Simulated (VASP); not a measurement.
# Y2Al (Pnma) in VASP: single point with PBE

Aim: the single point of Y2Al with PBE.

Program: VASP 6.6.1. These are calculated values, not measurements. Logs are shortened: lines on timing, memory, paths and dates and some standing lists are left out, and cuts for length are marked.

## Step 1: The crystal as given

The structure is orthorhombic, space group Pnma (No. 62). The conventional cell has a = 6.609 Å, b = 5.113 Å, c = 9.490 Å, α = 90.00°, β = 90.00°, γ = 90.00°. Y (site symmetry m) has 5 Al at 3.07 to 3.47 Å and 3 Y at 3.43 to 3.48 Å as nearest neighbours. Y (site symmetry m) is surrounded by 5 Al at 3.15 to 3.57 Å and 8 Y at 3.40 to 3.62 Å. Al (site symmetry m) is surrounded by 8 Y at 3.07 to 3.47 Å.

The cell comes from a database or a generator and needn't be the stable form of this composition.

## Step 2: Single point, PBE

INCAR

```
SYSTEM = Y2Al
PREC     = Accurate       ! precision mode
ENCUT    = 520            ! plane-wave cutoff, eV
EDIFF    = 1E-6           ! SCF threshold, eV
ISMEAR   = 0              ! smearing method
SIGMA    = 0.1            ! smearing width, eV
LREAL    = .FALSE.        ! projectors in reciprocal space
LASPH    = .TRUE.         ! aspherical terms in the spheres
NELM     = 100            ! most SCF steps
ALGO     = Fast           ! electronic algorithm
ISIF     = 2              ! what is computed and relaxed
LWAVE    = .FALSE.        ! write WAVECAR
LCHARG   = .FALSE.        ! write CHGCAR
GGA      = PE             ! functional
NBANDS   = 62             ! bands
```

KPOINTS

```
Automatic mesh
0
G
  4 4 2
  0 0 0
```

POSCAR

```
Y2Al
1.0
    6.6092290900      0.0000000000      0.0000000000
    0.0000000000      5.1128130000      0.0000000000
    0.0000000000      0.0000000000      9.4902639400
Y Al
8 4
Direct
    0.6869688600      0.7500000000      0.4271999900
    0.3130311400      0.2500000000      0.5727999800
    0.1869688600      0.7500000000      0.0728000000
    0.8130311400      0.2500000000      0.9272000200
    0.5274125300      0.7500000000      0.7924961400
    0.4725874400      0.2500000000      0.2075038600
    0.0274125600      0.7500000000      0.7075038600
    0.9725874700      0.2500000000      0.2924961400
    0.2097910500      0.7500000000      0.3957404800
    0.7902089400      0.2500000000      0.6042594900
    0.7097910600      0.7500000000      0.1042595100
    0.2902089400      0.2500000000      0.8957405100
```

Potentials or basis: VASP PAW PBE potentials, release 64 (Y_sv, Al).

The run is started by

```bash
$ cat potpaw_PBE.64/Y_sv/POTCAR potpaw_PBE.64/Al/POTCAR > POTCAR
$ mpirun -np 1 vasp_std > vasp.out
```

OUTCAR:

```text
SYSTEM = Y2Al
   PREC = Accurate
   ENCUT = 520
   EDIFF = 1E-6
   ISMEAR = 0
   LREAL = .FALSE.
   LASPH = .TRUE.
   NELM = 100
   ISIF = 2
   GGA = PE

 ion  position               nearest neighbor table
   1  0.687  0.750  0.427-  11 3.07  10 3.13  10 3.13   9 3.17   8 3.43   8 3.43   9 3.47   7 3.48
                             6 3.59   6 3.59   5 3.62   2 3.81   2 3.81
   2  0.313  0.250  0.573-  12 3.07   9 3.13   9 3.13  10 3.17   7 3.43   7 3.43  10 3.47   8 3.48
                             5 3.59   5 3.59   6 3.62   1 3.81   1 3.81
   3  0.187  0.750  0.073-   9 3.07  12 3.13  12 3.13  11 3.17   6 3.43   6 3.43  11 3.47   5 3.48
                             8 3.59   8 3.59   7 3.62   4 3.81   4 3.81
   4  0.813  0.250  0.927-  10 3.07  11 3.13  11 3.13  12 3.17   5 3.43   5 3.43  12 3.47   6 3.48
                             7 3.59   7 3.59   8 3.62   3 3.81   3 3.81
   5  0.527  0.750  0.792-  12 3.15  12 3.15  11 3.19   7 3.40   7 3.40   4 3.43   4 3.43   3 3.48
                            10 3.57  10 3.57   2 3.59   2 3.59   1 3.62
   6  0.473  0.250  0.208-  11 3.15  11 3.15  12 3.19   8 3.40   8 3.40   3 3.43   3 3.43   4 3.48
                             9 3.57   9 3.57   1 3.59   1 3.59   2 3.62
   7  0.027  0.750  0.708-  10 3.15  10 3.15   9 3.19   5 3.40   5 3.40   2 3.43   2 3.43   1 3.48
                            12 3.57  12 3.57   4 3.59   4 3.59   3 3.62
   8  0.973  0.250  0.292-   9 3.15   9 3.15  10 3.19   6 3.40   6 3.40   1 3.43   1 3.43   2 3.48
                            11 3.57  11 3.57   3 3.59   3 3.59   4 3.62
   9  0.210  0.750  0.396-   3 3.07   2 3.13   2 3.13   8 3.15   8 3.15   1 3.17   7 3.19   1 3.47
                             6 3.57   6 3.57
  10  0.790  0.250  0.604-   4 3.07   1 3.13   1 3.13   7 3.15   7 3.15   2 3.17   8 3.19   2 3.47
                             5 3.57   5 3.57
  11  0.710  0.750  0.104-   1 3.07   4 3.13   4 3.13   6 3.15   6 3.15   3 3.17   5 3.19   3 3.47
                             8 3.57   8 3.57
  12  0.290  0.250  0.896-   2 3.07   3 3.13   3 3.13   5 3.15   5 3.15   4 3.17   6 3.19   4 3.47
                             7 3.57   7 3.57

  LATTYP: Found a simple orthorhombic cell.
 ALAT       =     5.1128130000
 B/A-ratio  =     1.2926796051
 C/A-ratio  =     1.8561727057

  Lattice vectors:

 A1 = (   0.0000000000,  -5.1128130000,   0.0000000000)
 A2 = (   6.6092290900,   0.0000000000,   0.0000000000)
 A3 = (   0.0000000000,   0.0000000000,   9.4902639400)

Analysis of symmetry for initial positions (statically):
=====================================================================
 Subroutine PRICEL returns:
 Original cell was already a primitive cell.

 Routine SETGRP: Setting up the symmetry group for a
 simple orthorhombic supercell.

 Subroutine GETGRP returns: Found  8 space group operations
 (whereof  2 operations were pure point group operations)
 out of a pool of  8 trial point group operations.

The static configuration has the point symmetry S_2 .
 The point group associated with its full space group is D_2h.

Analysis of symmetry for dynamics (positions and initial velocities):
=====================================================================
 Subroutine PRICEL returns:
 Original cell was already a primitive cell.

 Routine SETGRP: Setting up the symmetry group for a
 simple orthorhombic supercell.

 Subroutine GETGRP returns: Found  8 space group operations
 (whereof  2 operations were pure point group operations)
 out of a pool of  8 trial point group operations.

The dynamic configuration has the point symmetry S_2 .
 The point group associated with its full space group is D_2h.

 Subroutine INISYM returns: Found  8 space group operations
 (whereof  2 operations are pure point group operations),
 and found     1 'primitive' translations

----------------------------------------------------------------------------------------

                                     Primitive cell

  volume of cell :     320.6926

  direct lattice vectors                    reciprocal lattice vectors
     6.609229090  0.000000000  0.000000000     0.151303577  0.000000000  0.000000000
     0.000000000  5.112813000  0.000000000     0.000000000  0.195587048  0.000000000
     0.000000000  0.000000000  9.490263940     0.000000000  0.000000000  0.105371147

  length of vectors
     6.609229090  5.112813000  9.490263940     0.151303577  0.195587048  0.105371147

  position of ions in fractional coordinates (direct lattice)
     0.686968860  0.750000000  0.427199990
     0.313031140  0.250000000  0.572799980
     0.186968860  0.750000000  0.072800000
     0.813031140  0.250000000  0.927200020
     0.527412530  0.750000000  0.792496140
     0.472587440  0.250000000  0.207503860
[... 41 lines left out ...]
     0.000000000  0.000000000  0.000000000

 Subroutine IBZKPT returns following result:
 ===========================================

 Found     18 irreducible k-points:

 Following reciprocal coordinates:
            Coordinates               Weight
  0.000000  0.000000  0.000000      1.000000
  0.250000  0.000000  0.000000      2.000000
  0.500000  0.000000  0.000000      1.000000
  0.000000  0.250000  0.000000      2.000000
  0.250000  0.250000  0.000000      4.000000
  0.500000  0.250000  0.000000      2.000000
[... 10 lines left out ...]
  0.250000  0.500000  0.500000      2.000000
  0.500000  0.500000  0.500000      1.000000
   k-points           NKPTS =     18   k-points in BZ     NKDIM =     18   number of bands    NBANDS=     62
   number of dos      NEDOS =    301   number of ions     NIONS =     12
   total plane-waves  NPLWV = 144000
   dimension x,y,z NGX =    50 NGY =   40 NGZ =   72
   dimension x,y,z NGXF=   100 NGYF=   80 NGZF=  144
   ions per type =               8   4
   NGX,Y,Z   is equivalent  to a cutoff of  12.58, 13.01, 12.61 a.u.
   NGXF,Y,Z  is equivalent  to a cutoff of  25.15, 26.01, 25.23 a.u.
 SYSTEM =  Y2Al
   PREC   = accura    normal or accurate (medium, high low for compatibility)
   ISTART =      0    job   : 0-new  1-cont  2-samecut
   ICHARG =      2    charge: 1-file 2-atom 10-const
   ISPIN  =      1    spin polarized calculation?
   LNONCOLLINEAR =      F non collinear calculations
   LSORBIT =      F    spin-orbit coupling
   LASPH  =      T    aspherical Exc in radial PAW
   ENCUT  =  520.0 eV  38.22 Ry    6.18 a.u.  12.29  9.51 17.65*2*pi/ulx,y,z
   NELM   =    100;   NELMIN=  2; NELMDL= -5     # of ELM steps
   EDIFF  = 0.1E-05   stopping-criterion for ELM
   LREAL  =      F    real-space projection
   EDIFFG = 0.1E-04   stopping-criterion for IOM
   NSW    =      0    number of steps for IOM
   IBRION =     -1    ionic relax: 0-MD 1-quasi-New 2-CG
   NFREE  =      0    steps in history (QN), initial steepest desc. (CG)
   ISIF   =      2    stress and relaxation
   ISYM   =      2    0-nonsym 1-usesym 2-fastsym
   POTIM  = 0.5000    time-step for ionic-motion
   TEBEG  =    0.0;   TEEND  =   0.0 temperature during run
   PSTRESS=    0.0 pullay stress
   NELECT =     100.0000    total number of electrons
   NUPDOWN=      -1.0000    fix difference up-down
   EMIN   =  10.00;   EMAX   =-10.00  energy-range for DOS
   EFERMI =   0.00;   METHOD = LEGACY
   ISMEAR =     0;   SIGMA  =   0.10  broadening in eV -4-tet -1-fermi 0-gaus
   EFERMI_NEDOS =   21; number of points for ismear=-14 and -15
   IALGO  =     68    algorithm
   IMIX   =      4    mixing-type and parameters
     AMIX     =   0.40;   BMIX     =  1.00
     AMIX_MAG =   1.60;   BMIX_MAG =  1.00
  volume/ion in A,a.u.               =      26.72       180.35
  Fermi-wavevector in a.u.,A,eV,Ry     =   1.110142  2.097864 16.768025  1.232415
  Thomas-Fermi vector in A             =   2.246690
   LORBIT       =      0    0 simple, 1 ext, 2 COOP (PROOUT), +10 PAW based schemes
   GGA     = PE    functional components
   LHFCALC =     F    Hartree Fock is set to
   AEXX    =    0.0000 exact exchange contribution
   IVDW    =     0    specifies the selected vdW correction
   LEPSILON=     F    determine dielectric tensor
   LRPA    =     F    only Hartree local field effects (RPA)
 non-spin polarized calculation
 RMM-DIIS sequential band-by-band and
 Gauss-broadening in eV      SIGMA  =   0.10
  energy-cutoff  :      520.00
  volume of cell :      320.69
 maximum number of plane-waves:      8677
 NGX is ok and might be reduce to    50
   NGX = 25   NGY = 19   NGZ = 35

 number of electron     100.0000000 magnetization

 Free energy of the ion-electron system (eV)
  ---------------------------------------------------
  ext. energy  EPLUGINS =         0.00000000
  ---------------------------------------------------
  free energy    TOTEN  =       -70.29029689 eV

  energy without entropy =      -70.23794132  energy(sigma->0) =      -70.26411911

 E-fermi :   4.1059     XC(G=0):  -9.6986

 val. band max:        4.1054081115   @ k =   0.2500   0.0000   0.0000
 cond. band min:       4.1323825381   @ k =   0.0000   0.2500   0.0000
 fundamental gap:      0.0269744265
 Fermi energy:         4.1058748587

 k-point     1 :       0.0000    0.0000    0.0000
  band No.  band energies     occupation
      1     -38.6606      2.00000
      2     -38.6404      2.00000
      3     -38.6346      2.00000
      4     -38.6295      2.00000
      5     -38.5709      2.00000
      6     -38.5554      2.00000
[... 1159 lines left out ...]
     61       5.9278      0.00000
     62       5.9281      0.00000

------------------------ aborting loop because EDIFF is reached ----------------------------------------

  FORCE on cell =-STRESS in cart. coord.  units (eV):
  Direction    XX          YY          ZZ          XY          YZ          ZX
  --------------------------------------------------------------------------------------
  -------------------------------------------------------------------------------------
  Total       -0.1883134     -0.2270326     -0.7298670      0.0000000      0.0000000      0.0000000
  in kB       -0.9408117     -1.1342526     -3.6464082      0.0000000      0.0000000      0.0000000
  external PRESSURE =      -1.9071575 kB  Pullay stress =       0.0000000 kB

 VOLUME and BASIS-vectors are now :
 -----------------------------------------------------------------------------
  energy-cutoff  :      520.00
  volume of cell :      320.69
      direct lattice vectors                 reciprocal lattice vectors
     6.609229090  0.000000000  0.000000000     0.151303577  0.000000000  0.000000000
     0.000000000  5.112813000  0.000000000     0.000000000  0.195587048  0.000000000
     0.000000000  0.000000000  9.490263940     0.000000000  0.000000000  0.105371147

 POSITION                                       TOTAL-FORCE (eV/Angst)
 -----------------------------------------------------------------------------------
      4.54033      3.83461      4.05424        -0.058638      0.000000      0.046389
      2.06889      1.27820      5.43602         0.058638     -0.000000     -0.046389
      1.23572      3.83461      0.69089        -0.058638      0.000000     -0.046389
      5.37351      1.27820      8.79937         0.058638     -0.000000      0.046389
      3.48579      3.83461      7.52100         0.031354      0.000000     -0.047771
      3.12344      1.27820      1.96927        -0.031354     -0.000000      0.047771
      0.18118      3.83461      6.71440         0.031354      0.000000      0.047771
      6.42805      1.27820      2.77587        -0.031354      0.000000     -0.047771
      1.38656      3.83461      3.75568         0.015567      0.000000      0.014133
      5.22267      1.27820      5.73458        -0.015567     -0.000000     -0.014133
      4.69117      3.83461      0.98945         0.015567      0.000000     -0.014133
      1.91806      1.27820      8.50081        -0.015567      0.000000      0.014133
 -----------------------------------------------------------------------------------
    total drift:                               -0.000633     -0.000000      0.000645

  FREE ENERGIE OF THE ION-ELECTRON SYSTEM (eV)
  ---------------------------------------------------
  free  energy   TOTEN  =       -70.2902968915 eV

  energy  without entropy=      -70.2379413211  energy(sigma->0) =      -70.26411911
```

It took 13 min on 1 thread of Intel Xeon Platinum 8488C (Sapphire Rapids), shared host; peak memory 0.54 GiB.

What came out:

| Item | Value |
| --- | --- |
| Free energy | -70.2903 eV |
| Pressure | -0.2 GPa |
| Largest force | 0.075 eV/Å |
| Band gap on the k mesh | none (metal or under the smearing width) |

Forces in eV/Å, atoms in the order of the input:
```
Y   -0.059  0.000  0.046
Y    0.059  0.000 -0.046
Y   -0.059  0.000 -0.046
Y    0.059  0.000  0.046
Y    0.031  0.000 -0.048
Y   -0.031  0.000  0.048
Y    0.031  0.000  0.048
Y   -0.031  0.000 -0.048
Al   0.016  0.000  0.014
Al  -0.016  0.000 -0.014
Al   0.016  0.000 -0.014
Al  -0.016  0.000  0.014
```

Stress tensor (GPa, compression positive):
```
-0.09  0.00  0.00
 0.00 -0.11  0.00
 0.00  0.00 -0.36
```
